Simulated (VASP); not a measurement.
# LiBe3 (I4/mmm) in VASP: notebook, part 2 of 2

VASP 6.6.1. The steps go on from the part before.

**3. Single point, PBE (Ca replaced by Be, lengths x 0.780, strained and moved within the space group)**

INCAR reads:

```
SYSTEM = LiBe3
ALGO     = Normal         ! electronic algorithm
EDIFF    = 1E-7           ! SCF threshold, eV
ENCUT    = 520            ! plane-wave cutoff, eV
GGA      = PE             ! functional
ISIF     = 2              ! what is computed and relaxed
ISMEAR   = 0              ! smearing method
LASPH    = .TRUE.         ! aspherical terms in the spheres
LCHARG   = .FALSE.        ! write CHGCAR
LREAL    = .FALSE.        ! projectors in reciprocal space
LWAVE    = .FALSE.        ! write WAVECAR
NBANDS   = 12             ! bands
NELM     = 100            ! most SCF steps
PREC     = Accurate       ! precision mode
SIGMA    = 0.1            ! smearing width, eV
```

KPOINTS reads:

```
k-points
0
G
  6 6 6
  0 0 0
```

POSCAR reads:

```
LiBe3
1.0
   -1.9681234257      1.9681234257      4.2097938119
    1.9681234257     -1.9681234257      4.2097938119
    1.9681234257      1.9681234257     -4.2097938119
Li Be
1 3
Direct
    0.0000000000      0.0000000000      0.0000000000
    0.7500000000      0.2500000000      0.5000000000
    0.2500000000      0.7500000000      0.5000000000
    0.5000000000      0.5000000000      0.0000000000
```

Potentials or basis: VASP PAW PBE potentials, release 64 (Li_sv, Be).

The run is started by

```console
$ cat potpaw_PBE.64/Li_sv/POTCAR potpaw_PBE.64/Be/POTCAR > POTCAR
$ mpirun -np 1 vasp_std > vasp.out
```

OUTCAR:

```text
SYSTEM = LiBe3
   EDIFF = 1E-7
   ENCUT = 520
   GGA = PE
   ISIF = 2
   ISMEAR = 0
   LASPH = .TRUE.
   LREAL = .FALSE.
   NELM = 100
   PREC = Accurate

 ion  position               nearest neighbor table
   1  0.000  0.000  0.000-
   2  0.750  0.250  0.500-
   3  0.250  0.750  0.500-
   4  0.500  0.500  0.000-

  LATTYP: Found a body centered tetragonal cell.
 ALAT       =     3.9362468514
 C/A-ratio  =     2.1389887224

  Lattice vectors:

 A1 = (  -1.9681234257,   1.9681234257,   4.2097938119)
 A2 = (   1.9681234257,  -1.9681234257,   4.2097938119)
 A3 = (   1.9681234257,   1.9681234257,  -4.2097938119)

Analysis of symmetry for initial positions (statically):
=====================================================================
 Subroutine PRICEL returns:
 Original cell was already a primitive cell.

 Routine SETGRP: Setting up the symmetry group for a
 body centered tetragonal supercell.

 Subroutine GETGRP returns: Found 16 space group operations
 (whereof 16 operations were pure point group operations)
 out of a pool of 16 trial point group operations.

The static configuration has the point symmetry D_4h.

Analysis of symmetry for dynamics (positions and initial velocities):
=====================================================================
 Subroutine PRICEL returns:
 Original cell was already a primitive cell.

 Routine SETGRP: Setting up the symmetry group for a
 body centered tetragonal supercell.

 Subroutine GETGRP returns: Found 16 space group operations
 (whereof 16 operations were pure point group operations)
 out of a pool of 16 trial point group operations.

The dynamic configuration has the point symmetry D_4h.

 Subroutine INISYM returns: Found 16 space group operations
 (whereof 16 operations are pure point group operations),
 and found     1 'primitive' translations

----------------------------------------------------------------------------------------

                                     Primitive cell

  volume of cell :      65.2267

  direct lattice vectors                    reciprocal lattice vectors
    -1.968123426  1.968123426  4.209793812     0.000000000  0.254049108  0.118770662
     1.968123426 -1.968123426  4.209793812     0.254049108  0.000000000  0.118770662
     1.968123426  1.968123426 -4.209793812     0.254049108  0.254049108  0.000000000

  length of vectors
     5.046720081  5.046720081  5.046720081     0.280441472  0.280441472  0.359279694

  position of ions in fractional coordinates (direct lattice)
     0.000000000  0.000000000  0.000000000
     0.750000000  0.250000000  0.500000000
     0.250000000  0.750000000  0.500000000
     0.500000000  0.500000000  0.000000000

  ion indices of the primitive-cell ions
   primitive index   ion index
                 1           1
                 2           2
                 3           3
                 4           4

----------------------------------------------------------------------------------------

 KPOINTS: k-points

Automatic generation of k-mesh.
[... 26 lines left out ...]
  0.500000 -0.000000  0.000000      4.000000
  0.166667  0.166667  0.000000      8.000000
  0.333333  0.166667  0.000000     16.000000
[... 16 lines left out ...]
 -0.333333 -0.333333  0.166667      8.000000
 -0.166667 -0.333333  0.166667      8.000000
 [... further k-points ...]
   k-points           NKPTS =     30   k-points in BZ     NKDIM =     30   number of bands    NBANDS=     12
   number of dos      NEDOS =    301   number of ions     NIONS =      4
   total plane-waves  NPLWV =  64000
   dimension x,y,z NGX =    40 NGY =   40 NGZ =   40
   dimension x,y,z NGXF=    80 NGYF=   80 NGZF=   80
   ions per type =               1   3
   NGX,Y,Z   is equivalent  to a cutoff of  13.18, 13.18, 13.18 a.u.
   NGXF,Y,Z  is equivalent  to a cutoff of  26.35, 26.35, 26.35 a.u.
 SYSTEM =  LiBe3
   PREC   = accura    normal or accurate (medium, high low for compatibility)
   ISTART =      0    job   : 0-new  1-cont  2-samecut
   ICHARG =      2    charge: 1-file 2-atom 10-const
   ISPIN  =      1    spin polarized calculation?
   LNONCOLLINEAR =      F non collinear calculations
   LSORBIT =      F    spin-orbit coupling
   LASPH  =      T    aspherical Exc in radial PAW
   ENCUT  =  520.0 eV  38.22 Ry    6.18 a.u.   9.38  9.38  9.38*2*pi/ulx,y,z
   NELM   =    100;   NELMIN=  2; NELMDL= -5     # of ELM steps
   EDIFF  = 0.1E-06   stopping-criterion for ELM
   LREAL  =      F    real-space projection
   EDIFFG = 0.1E-05   stopping-criterion for IOM
   NSW    =      0    number of steps for IOM
   IBRION =     -1    ionic relax: 0-MD 1-quasi-New 2-CG
   NFREE  =      0    steps in history (QN), initial steepest desc. (CG)
   ISIF   =      2    stress and relaxation
   ISYM   =      2    0-nonsym 1-usesym 2-fastsym
   POTIM  = 0.5000    time-step for ionic-motion
   TEBEG  =    0.0;   TEEND  =   0.0 temperature during run
   PSTRESS=    0.0 pullay stress
   NELECT =       9.0000    total number of electrons
   NUPDOWN=      -1.0000    fix difference up-down
   EMIN   =  10.00;   EMAX   =-10.00  energy-range for DOS
   EFERMI =   0.00;   METHOD = LEGACY
   ISMEAR =     0;   SIGMA  =   0.10  broadening in eV -4-tet -1-fermi 0-gaus
   EFERMI_NEDOS =   21; number of points for ismear=-14 and -15
   IALGO  =     38    algorithm
   IMIX   =      4    mixing-type and parameters
     AMIX     =   0.40;   BMIX     =  1.00
     AMIX_MAG =   1.60;   BMIX_MAG =  1.00
  volume/ion in A,a.u.               =      16.31       110.04
  Fermi-wavevector in a.u.,A,eV,Ry     =   0.845955  1.598623  9.736868  0.715640
  Thomas-Fermi vector in A             =   1.961225
   LORBIT       =      0    0 simple, 1 ext, 2 COOP (PROOUT), +10 PAW based schemes
   GGA     = PE    functional components
   LHFCALC =     F    Hartree Fock is set to
   AEXX    =    0.0000 exact exchange contribution
   IVDW    =     0    specifies the selected vdW correction
   LEPSILON=     F    determine dielectric tensor
   LRPA    =     F    only Hartree local field effects (RPA)
 non-spin polarized calculation
 Gauss-broadening in eV      SIGMA  =   0.10
  energy-cutoff  :      520.00
  volume of cell :       65.23
 maximum number of plane-waves:      1783
 NGX is ok and might be reduce to    40
   NGX = 19   NGY = 19   NGZ = 19

 number of electron       8.9999998 magnetization

 Free energy of the ion-electron system (eV)
  ---------------------------------------------------
  ext. energy  EPLUGINS =         0.00000000
  ---------------------------------------------------
  free energy    TOTEN  =        -9.85275761 eV

  energy without entropy =       -9.84309167  energy(sigma->0) =       -9.84792464

 E-fermi :   1.6959     XC(G=0):  -8.2444

 val. band max:        1.6712872028   @ k =  -0.3333   0.3333   0.0000
 cond. band min:       1.7073232223   @ k =   0.3333   0.0000   0.0000
 fundamental gap:      0.0360360195
 Fermi energy:         1.6959017456

 k-point     1 :       0.0000    0.0000    0.0000
  band No.  band energies     occupation
      1     -43.9598      2.00000
      2      -4.9792      2.00000
      3       0.9292      2.00000
      4       3.1993      0.00000
      5       3.1993      0.00000
      6       3.4700      0.00000
      7       4.2704      0.00000
      8       4.2704      0.00000
      9       5.1841      0.00000
     10       6.0335      0.00000
     11       6.0371      0.00000
     12       9.3451      0.00000
[... 331 lines left out ...]
 k-point    24 :      -0.1667   -0.3333    0.1667
  band No.  band energies     occupation
      1     -43.9597      2.00000
      2      -4.3551      2.00000
      3      -0.8699      2.00000
      4       0.9029      2.00000
      5       2.4534      0.00000
      6       4.1822      0.00000
      7       5.6041      0.00000
      8       6.2099      0.00000
      9       6.4076      0.00000
     10       7.1967      0.00000
     11       7.9226      0.00000
     12       8.4859      0.00000

 [... further k-points ...]
[... 5 lines left out ...]
  --------------------------------------------------------------------------------------
  -------------------------------------------------------------------------------------
  Total       -6.2741233     -6.2741233     -8.4544948      0.0000000     -0.0000000      0.0000000
  in kB     -154.1126025   -154.1126025   -207.6695229      0.0000000     -0.0000000      0.0000000
  external PRESSURE =    -171.9649093 kB  Pullay stress =       0.0000000 kB

 VOLUME and BASIS-vectors are now :
 -----------------------------------------------------------------------------
  energy-cutoff  :      520.00
  volume of cell :       65.23
      direct lattice vectors                 reciprocal lattice vectors
    -1.968123426  1.968123426  4.209793812     0.000000000  0.254049108  0.118770662
     1.968123426 -1.968123426  4.209793812     0.254049108  0.000000000  0.118770662
     1.968123426  1.968123426 -4.209793812     0.254049108  0.254049108  0.000000000

 POSITION                                       TOTAL-FORCE (eV/Angst)
 -----------------------------------------------------------------------------------
      0.00000      0.00000      0.00000        -0.000000      0.000000     -0.000000
      0.00000      1.96812      2.10490        -0.000000     -0.000000      0.000000
      1.96812      0.00000      2.10490         0.000000     -0.000000     -0.000000
      0.00000      0.00000      4.20979        -0.000000      0.000000     -0.000000
 -----------------------------------------------------------------------------------
    total drift:                               -0.000000     -0.000000     -0.000000

  FREE ENERGIE OF THE ION-ELECTRON SYSTEM (eV)
  ---------------------------------------------------
  free  energy   TOTEN  =        -9.8527576051 eV

  energy  without entropy=       -9.8430916663  energy(sigma->0) =       -9.84792464
```

Run time: 25 s. Hardware: 1 thread of AMD EPYC 7R43 (Zen 3), shared host; peak memory 0.19 GiB.

What came out:

```
Free energy            : -9.8528 eV
Band gap on the k mesh : none (metal or under the smearing width)
```

Levels at points of the mesh, in eV from the Fermi level:
| k point | band 2 | band 3 | band 4 | band 5 | band 6 | band 7 |
| --- | --- | --- | --- | --- | --- | --- |
| (0.00, 0.00, 0.00) | -6.68 | -0.77 | 1.50 | 1.50 | 1.77 | 2.57 |
| (0.50, 0.00, 0.00) | -4.60 | -3.98 | -0.69 | -0.69 | 2.34 | 3.17 |
| (0.50, 0.50, 0.00) | -2.83 | -2.81 | -1.92 | -1.45 | -0.62 | 1.27 |
| (0.50, 0.50, 0.50) | -5.38 | -4.44 | 0.04 | 0.04 | 2.67 | 4.36 |

Caveat: the k mesh is coarse (spacing up to 0.38 Å⁻¹), so the values aren't converged; the cutoff is under 1.25 times the usual one of these potentials, so pressure, stress and relaxed cells hold a basis-set (Pulay) error.
